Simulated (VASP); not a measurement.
# Ca3Zn8As8 (a cell with a defect) in VASP: a series of runs

Runs on Ca3Zn8As8 (a cell with a defect). Level: PBE. Tasks: single point.

Everything below comes from runs of VASP 6.6.1. Logs are shortened: lines on timing, memory, paths and dates and some standing lists are left out, and cuts for length are marked.

### Step 1. The crystal as given

The cell holds a defect, 19 atoms: a = 8.321 Å, b = 8.321 Å, c = 7.007 Å, α = 90.00°, β = 90.00°, γ = 120.00°.

### Step 2. Single point, PBE

INCAR reads:

```
SYSTEM = Ca3Zn8As8
  PREC = Accurate
  ENCUT = 520
  EDIFF = 1E-6
  ISMEAR = 0
  SIGMA = 0.1
  LREAL = Auto
  LASPH = .TRUE.
  NELM = 80
  ALGO = Fast
  ISIF = 2
  LWAVE = .FALSE.
  LCHARG = .FALSE.
  GGA = PE
  NBANDS = 98
```

KPOINTS reads:

```
Automatic mesh
0
G
  2 2 2
  0 0 0
```

POSCAR reads:

```
Ca3Zn8As8
1.0
    8.3207255800      0.0000009100      0.0000000000
   -4.1603620000      7.2059601800      0.0000000000
    0.0000000000      0.0000000000      7.0072410000
As Ca Zn
8 3 8
Direct
    0.1615604977      0.3288107058      0.2585919337
    0.3392506521      0.1765131446      0.7493211665
    0.1565637144      0.8194476114      0.2467690208
    0.3323181801      0.6703528159      0.7407625912
    0.6476362197      0.3045471188      0.2783543480
    0.8366787531      0.1796329991      0.7523998390
    0.6623298390      0.8227009655      0.2499878340
    0.8426564327      0.6946042038      0.7210919390
    0.0049069931      0.0109785502     -0.0009767040
    0.4935932307     -0.0117225806      0.0002738596
    0.9289969750      0.4994408885     -0.0003768958
    0.1722400290      0.3397824554      0.6279871065
    0.3138264792      0.1497028415      0.3787423609
    0.1820039058      0.8464755122      0.6221531413
    0.3320366352      0.6593528939      0.3713123325
    0.6699395821      0.3487971523      0.6339450862
    0.8351378341      0.1527025147      0.3771794063
    0.6636969685      0.8494259256      0.6205913283
    0.8206971157      0.6503841454      0.3654773683
```

Potentials or basis: VASP PAW PBE potentials, release 64 (As, Ca_sv, Zn).

The run is started by

```sh
cat potpaw_PBE.64/As/POTCAR potpaw_PBE.64/Ca_sv/POTCAR potpaw_PBE.64/Zn/POTCAR > POTCAR
mpirun -np 1 vasp_std > vasp.out
```

OUTCAR:

```text
SYSTEM = Ca3Zn8As8
   PREC = Accurate
   ENCUT = 520
   EDIFF = 1E-6
   ISMEAR = 0
   LREAL = Auto
   LASPH = .TRUE.
   NELM = 80
   ISIF = 2
   GGA = PE

 ion  position               nearest neighbor table
   1  0.162  0.329  0.259-  17 2.50  15 2.51  13 2.53  12 2.59   9 2.92
   2  0.339  0.177  0.749-  16 2.52  12 2.53  14 2.54  13 2.61   9 2.98  10 3.03
   3  0.157  0.819  0.247-  13 2.55  19 2.56  15 2.57  14 2.64  11 2.94  10 2.98   9 3.03
   4  0.332  0.670  0.741-  14 2.50  12 2.51  18 2.53  15 2.59  10 2.92
   5  0.648  0.305  0.278-  13 2.51  16 2.51  17 2.55  19 2.57  11 2.85  10 3.00
   6  0.837  0.180  0.752-  18 2.55  16 2.56  12 2.57  17 2.64  11 2.94   9 2.98  10 3.03
   7  0.662  0.823  0.250-  19 2.52  15 2.53  17 2.54  18 2.61  10 2.98   9 3.03
   8  0.843  0.695  0.721-  18 2.51  19 2.51  14 2.55  16 2.57  11 2.85   9 3.00
   9  0.005  0.011  0.999-   1 2.92   2 2.98   6 2.98   8 3.00   3 3.03   7 3.03
  10  0.494  0.988  0.000-   4 2.92   7 2.98   3 2.98   5 3.00   6 3.03   2 3.03
  11  0.929  0.499  1.000-   5 2.85   8 2.85   6 2.94   3 2.94
  12  0.172  0.340  0.628-   4 2.51   2 2.53   6 2.57   1 2.59  15 2.92  13 2.97  17 3.00
  13  0.314  0.150  0.379-   5 2.51   1 2.53   3 2.55   2 2.61  14 2.78  12 2.97
  14  0.182  0.846  0.622-   4 2.50   2 2.54   8 2.55   3 2.64  13 2.78  15 3.00
  15  0.332  0.659  0.371-   1 2.51   7 2.53   3 2.57   4 2.59  12 2.92  18 2.97  14 3.00
  16  0.670  0.349  0.634-   5 2.51   2 2.52   6 2.56   8 2.57  19 2.87
  17  0.835  0.153  0.377-   1 2.50   7 2.54   5 2.55   6 2.64  18 2.78  12 3.00
  18  0.664  0.849  0.621-   8 2.51   4 2.53   6 2.55   7 2.61  17 2.78  15 2.97
  19  0.821  0.650  0.365-   8 2.51   7 2.52   3 2.56   5 2.57  16 2.87

  LATTYP: Found a hexagonal cell.
 ALAT       =     8.3207255800
 C/A-ratio  =     0.8421430238

  Lattice vectors:

 A1 = (   8.3207255800,   0.0000009100,   0.0000000000)
 A2 = (  -4.1603620000,   7.2059601800,   0.0000000000)
 A3 = (   0.0000000000,   0.0000000000,   7.0072410000)

Analysis of symmetry for initial positions (statically):
=====================================================================
 Subroutine PRICEL returns:
 Original cell was already a primitive cell.

 Routine SETGRP: Setting up the symmetry group for a
 hexagonal supercell.

 Subroutine GETGRP returns: Found  1 space group operations
 (whereof  1 operations were pure point group operations)
 out of a pool of 24 trial point group operations.

The static configuration has the point symmetry C_1 .

Analysis of symmetry for dynamics (positions and initial velocities):
=====================================================================
 Subroutine PRICEL returns:
 Original cell was already a primitive cell.
[... 136 lines left out ...]
   NELECT =     166.0000    total number of electrons
   NUPDOWN=      -1.0000    fix difference up-down
   EMIN   =  10.00;   EMAX   =-10.00  energy-range for DOS
   EFERMI =   0.00;   METHOD = LEGACY
   ISMEAR =     0;   SIGMA  =   0.10  broadening in eV -4-tet -1-fermi 0-gaus
   EFERMI_NEDOS =   21; number of points for ismear=-14 and -15
   IALGO  =     68    algorithm
   IMIX   =      4    mixing-type and parameters
     AMIX     =   0.40;   BMIX     =  1.00
     AMIX_MAG =   1.60;   BMIX_MAG =  1.00
  volume/ion in A,a.u.               =      22.11       149.23
  Fermi-wavevector in a.u.,A,eV,Ry     =   1.201280  2.270090 19.634200  1.443073
  Thomas-Fermi vector in A             =   2.337093
   LORBIT       =      0    0 simple, 1 ext, 2 COOP (PROOUT), +10 PAW based schemes
   GGA     = PE    functional components
   LHFCALC =     F    Hartree Fock is set to
   AEXX    =    0.0000 exact exchange contribution
   IVDW    =     0    specifies the selected vdW correction
   LEPSILON=     F    determine dielectric tensor
   LRPA    =     F    only Hartree local field effects (RPA)
 non-spin polarized calculation
 RMM-DIIS sequential band-by-band and
 Gauss-broadening in eV      SIGMA  =   0.10
  energy-cutoff  :      520.00
  volume of cell :      420.15
 maximum number of plane-waves:     11402
 NGX is ok and might be reduce to    64
   NGX = 31   NGY = 31   NGZ = 27

 number of electron     165.9999989 magnetization

 Free energy of the ion-electron system (eV)
  ---------------------------------------------------
  ext. energy  EPLUGINS =         0.00000000
  ---------------------------------------------------
  free energy    TOTEN  =       -60.69148523 eV

  energy without entropy =      -60.66290864  energy(sigma->0) =      -60.67719693

 E-fermi :   2.5236     XC(G=0):  -9.5809

 val. band max:        2.4092557317   @ k =   0.0000   0.0000   0.5000
 cond. band min:       2.5239430763   @ k =   0.0000   0.5000   0.0000
 fundamental gap:      0.1146873446
 Fermi energy:         2.5236058253

 k-point     1 :       0.0000    0.0000    0.0000
  band No.  band energies     occupation
      1     -38.0238      2.00000
      2     -37.9324      2.00000
      3     -37.9301      2.00000
      4     -19.0973      2.00000
      5     -19.0852      2.00000
      6     -19.0726      2.00000
[... 773 lines left out ...]
     94       6.0240      0.00000
     95       6.2304      0.00000
 [bands above 95 left out]

------------------------ aborting loop because EDIFF is reached ----------------------------------------

  FORCE on cell =-STRESS in cart. coord.  units (eV):
  Direction    XX          YY          ZZ          XY          YZ          ZX
  --------------------------------------------------------------------------------------
  -------------------------------------------------------------------------------------
  Total       -0.2549534      0.6997674      5.5140699      0.0038444     -0.3648473      0.0010477
  in kB       -0.9722350      2.6684814     21.0272613      0.0146600     -1.3913025      0.0039954
  external PRESSURE =       7.5745026 kB  Pullay stress =       0.0000000 kB

 VOLUME and BASIS-vectors are now :
 -----------------------------------------------------------------------------
  energy-cutoff  :      520.00
  volume of cell :      420.15
      direct lattice vectors                 reciprocal lattice vectors
     8.320725580  0.000000910  0.000000000     0.120181819  0.069386988  0.000000000
    -4.160362000  7.205960180  0.000000000    -0.000000015  0.138774003  0.000000000
     0.000000000  0.000000000  7.007241000     0.000000000  0.000000000  0.142709520

 POSITION                                       TOTAL-FORCE (eV/Angst)
 -----------------------------------------------------------------------------------
     -0.02367      2.36940      1.81202        -0.064132      0.029818     -0.060455
      2.08845      1.27195      5.25067        -0.070079     -0.061741     -0.033224
     -2.10648      5.90491      1.72917        -0.025312      0.084669      0.035042
     -0.02378      4.83054      5.19070        -0.066252     -0.033169      0.060733
      4.12178      2.19456      1.95050        -0.038366      0.189792     -0.140376
      6.21444      1.29443      5.27225        -0.024934     -0.086529     -0.031558
[... 11 lines left out ...]
      1.98852      6.12093      4.34863         0.012746     -0.079231      0.018514
      4.12296      4.68664      2.56099        -0.047782      0.038097     -0.038310
 -----------------------------------------------------------------------------------
    total drift:                               -0.014874      0.001554      0.008154

  FREE ENERGIE OF THE ION-ELECTRON SYSTEM (eV)
  ---------------------------------------------------
  free  energy   TOTEN  =       -60.6914852261 eV

  energy  without entropy=      -60.6629086412  energy(sigma->0) =      -60.67719693
```

OSZICAR:

```text
N       E                     dE             d eps       ncg     rms          rms(c)
DAV:   1     0.149146349002E+04    0.14915E+04   -0.73607E+04  1568   0.190E+03
DAV:   2     0.134817366827E+03   -0.13566E+04   -0.13216E+04  1568   0.485E+02
DAV:   3    -0.509688692793E+02   -0.18579E+03   -0.18055E+03  1808   0.168E+02
[... 13 lines left out ...]
RMM:  17    -0.606914641432E+02   -0.22174E-04   -0.18914E-04  2923   0.286E-02    0.242E-02
RMM:  18    -0.606914738920E+02   -0.97488E-05   -0.93541E-05  2811   0.208E-02    0.119E-02
RMM:  19    -0.606914806867E+02   -0.67947E-05   -0.55393E-05  2757   0.175E-02    0.671E-03
RMM:  20    -0.606914856026E+02   -0.49159E-05   -0.30080E-05  2497   0.127E-02    0.126E-02
RMM:  21    -0.606914847447E+02    0.85792E-06   -0.16825E-05  2350   0.101E-02    0.338E-03
RMM:  22    -0.606914852261E+02   -0.48141E-06   -0.98509E-06  2003   0.804E-03
   1 F= -.60691485E+02 E0= -.60677197E+02  d E =-.285766E-01
```

stdout:

```text
POSCAR found type information on POSCAR AsCaZn
 POSCAR found :  3 types and      19 ions
 scaLAPACK will be used
 LDA part: xc-table for (Slater+PW92), standard interpolation
 POSCAR, INCAR and KPOINTS ok, starting setup
 FFT: planning ... GRIDC
 FFT: planning ... GRID_SOFT
 FFT: planning ... GRID
 WAVECAR not read
 entering main loop
WARNING in EDDRMM: call to ZHEGV failed, returncode =   8  4     32
WARNING in EDDRMM: call to ZHEGV failed, returncode =   8  4     15
```

Wall time 10 min (1 thread of Intel Xeon Platinum 8488C (Sapphire Rapids), shared host); peak memory 0.61 GiB.

Results:

| Item | Value |
| --- | --- |
| Free energy | -60.6915 eV |
| Pressure | 0.8 GPa |
| Largest force | 0.881 eV/Å |
| Band gap on the k mesh | none (metal or under the smearing width) |

Forces in eV/Å, atoms in the order of the input:
```
As  -0.064  0.030 -0.060
As  -0.070 -0.062 -0.033
As  -0.025  0.085  0.035
As  -0.066 -0.033  0.061
As  -0.038  0.190 -0.140
As  -0.025 -0.087 -0.032
As  -0.070  0.064  0.037
As  -0.036 -0.187  0.139
Ca  -0.046 -0.060  0.000
Ca  -0.048  0.058  0.001
Ca   0.881  0.003  0.002
Zn  -0.046 -0.015 -0.015
Zn   0.014  0.077 -0.020
Zn  -0.113 -0.064  0.001
Zn  -0.047  0.018  0.015
Zn  -0.050 -0.038  0.035
Zn  -0.114  0.062 -0.005
Zn   0.013 -0.079  0.019
Zn  -0.048  0.038 -0.038
```

Levels at points of the mesh, in eV from the Fermi level:
```
           k point  band 79  band 80  band 81  band 82  band 83  band 84  band 85  band 86  band 87  band 88
(0.00, 0.00, 0.00)    -0.69    -0.30    -0.28     0.52     0.64     0.70     1.18     1.44     1.56     1.72
(0.50, 0.00, 0.00)    -0.93    -0.79    -0.36    -0.24    -0.15     0.04     2.01     2.28     2.85     2.98
(0.00, 0.50, 0.00)    -1.14    -0.89    -0.29    -0.25     0.00     0.21     1.97     2.40     2.66     2.94
(0.50, 0.50, 0.00)    -0.93    -0.79    -0.36    -0.24    -0.15     0.04     2.01     2.28     2.85     2.98
(0.00, 0.00, 0.50)    -0.45    -0.45    -0.19    -0.11     0.09     0.16     1.24     2.00     2.02     2.21
(0.50, 0.00, 0.50)    -0.94    -0.88    -0.70    -0.58    -0.22    -0.15     2.15     2.28     2.44     2.72
(0.00, 0.50, 0.50)    -0.90    -0.85    -0.77    -0.65    -0.22    -0.15     2.10     2.38     2.44     2.52
(0.50, 0.50, 0.50)    -0.94    -0.88    -0.70    -0.58    -0.22    -0.15     2.15     2.28     2.44     2.72
```

Caveat: the k mesh is coarse (spacing up to 0.45 Å⁻¹), so the values aren't converged.

### Step 3. Single point, PBE

INCAR reads:

```
SYSTEM = Ca3Zn8As8
PREC = Accurate
ENCUT = 520
EDIFF = 1E-6
ISMEAR = 0
SIGMA = 0.1
LREAL = Auto
LASPH = .True.
NELM = 100
ALGO = Fast
ISIF = 2
LWAVE = .False.
LCHARG = .False.
GGA = PE
NBANDS = 98
```

KPOINTS reads:

```
regular mesh
0
Gamma
  2 2 2
  0 0 0
```

POSCAR reads:

```
Ca3Zn8As8
1.0
    8.3207255800      0.0000009100      0.0000000000
   -4.1603620000      7.2059601800      0.0000000000
    0.0000000000      0.0000000000      7.0072410000
As Ca Zn
8 3 8
Direct
    0.1639484857      0.3322810272      0.2590688689
    0.3313922465      0.1645560992      0.7402766652
    0.1656773898      0.8331498786      0.2494582390
    0.3314720092      0.6674324557      0.7402546880
    0.6664580793      0.3324813534      0.2593188960
    0.8324681067      0.1660155222      0.7494854251
    0.6661866002      0.8343295333      0.2588570880
    0.8337288584      0.6666648332      0.7405954783
   -0.0011345570     -0.0004598969     -0.0005170366
    0.4992686401     -0.0000025610     -0.0002610157
    0.9989637102      0.4995288624     -0.0001619753
    0.1673041545      0.3340259712      0.6267916288
    0.3326472555      0.1677838438      0.3721792928
    0.1650133030      0.8328526248      0.6205687802
    0.3326645279      0.6659471573      0.3727334339
    0.6649423865      0.3333027570      0.6269337675
    0.8319016873      0.1659212947      0.3777311213
    0.6649637433      0.8310237977      0.6266921603
    0.8312064193      0.6661068232      0.3727374298
```

Potentials or basis: VASP PAW PBE potentials, release 64 (As, Ca_sv, Zn).

The run is started by

```sh
cat potpaw_PBE.64/As/POTCAR potpaw_PBE.64/Ca_sv/POTCAR potpaw_PBE.64/Zn/POTCAR > POTCAR
mpirun -np 1 vasp_std > vasp.out
```

OUTCAR:

```text
SYSTEM = Ca3Zn8As8
   PREC = Accurate
   ENCUT = 520
   EDIFF = 1E-6
   ISMEAR = 0
   LREAL = Auto
   LASPH = .True.
   NELM = 100
   ISIF = 2
   GGA = PE

 ion  position               nearest neighbor table
   1  0.164  0.332  0.259-  13 2.53  15 2.53  17 2.53  12 2.58  11 3.01   9 3.01
   2  0.331  0.165  0.740-  16 2.53  12 2.53  14 2.53  13 2.58   9 3.01  10 3.01
   3  0.166  0.833  0.249-  15 2.56  13 2.56  19 2.56  14 2.60   9 2.97  11 2.97  10 2.97
   4  0.331  0.667  0.740-  12 2.53  18 2.53  14 2.53  15 2.58  10 3.01  11 3.01
[... 1018 lines left out ...]
  Total       -0.4950049     -0.5181028      3.2072299     -0.0197114     -0.0163155      0.0324488
  in kB       -1.8876433     -1.9757245     12.2303965     -0.0751672     -0.0622173      0.1237397
  external PRESSURE =       2.7890095 kB  Pullay stress =       0.0000000 kB

 VOLUME and BASIS-vectors are now :
 -----------------------------------------------------------------------------
  energy-cutoff  :      520.00
  volume of cell :      420.15
      direct lattice vectors                 reciprocal lattice vectors
     8.320725580  0.000000910  0.000000000     0.120181819  0.069386988  0.000000000
    -4.160362000  7.205960180  0.000000000    -0.000000015  0.138774003  0.000000000
     0.000000000  0.000000000  7.007241000     0.000000000  0.000000000  0.142709520

 POSITION                                       TOTAL-FORCE (eV/Angst)
 -----------------------------------------------------------------------------------
     -0.01824      2.39440      1.81536        -0.008897      0.001199     -0.031629
      2.07281      1.18578      5.18730        -0.002128     -0.001885      0.021050
     -2.08765      6.00364      1.74801         0.000937      0.002537     -0.026112
     -0.01867      4.80949      5.18714        -0.002361     -0.003808      0.030526
      4.16217      2.39585      1.81711         0.000179     -0.010599     -0.031736
      6.23605      1.19630      5.25182        -0.002893      0.007802      0.016991
[... 11 lines left out ...]
      2.07562      5.98832      4.39138        -0.008711      0.019078      0.010483
      4.14500      4.79994      2.61186         0.006527     -0.005743     -0.010552
 -----------------------------------------------------------------------------------
    total drift:                                0.004971     -0.000634     -0.001791

  FREE ENERGIE OF THE ION-ELECTRON SYSTEM (eV)
  ---------------------------------------------------
  free  energy   TOTEN  =       -61.1002537248 eV

  energy  without entropy=      -61.0746641645  energy(sigma->0) =      -61.08745894
```

It took 9.4 min on 1 thread of Intel Xeon Platinum 8488C (Sapphire Rapids), shared host; peak memory 0.61 GiB.

What came out:

```
Free energy            : -61.1003 eV
Pressure               : 0.3 GPa
Largest force          : 0.033 eV/Å
Band gap on the k mesh : none (metal or under the smearing width)
```

Forces on the atoms (eV/Å):
```
As  -0.009  0.001 -0.032
As  -0.002 -0.002  0.021
As   0.001  0.003 -0.026
As  -0.002 -0.004  0.031
As   0.000 -0.011 -0.032
As  -0.003  0.008  0.017
As  -0.009  0.003 -0.031
As   0.007  0.003  0.025
Ca   0.001  0.002  0.003
Ca  -0.001 -0.001 -0.001
Ca   0.001 -0.002 -0.004
Zn  -0.011 -0.011  0.010
Zn   0.010 -0.006  0.001
Zn   0.010  0.005  0.011
Zn   0.001 -0.001 -0.010
Zn   0.008 -0.009  0.006
Zn   0.001  0.008  0.011
Zn  -0.009  0.019  0.010
Zn   0.007 -0.006 -0.011
```

Stress tensor (GPa, compression positive):
```
-0.19 -0.01  0.01
-0.01 -0.20 -0.01
 0.01 -0.01  1.22
```

Caveat: the k mesh is coarse (spacing up to 0.45 Å⁻¹), so the values aren't converged.
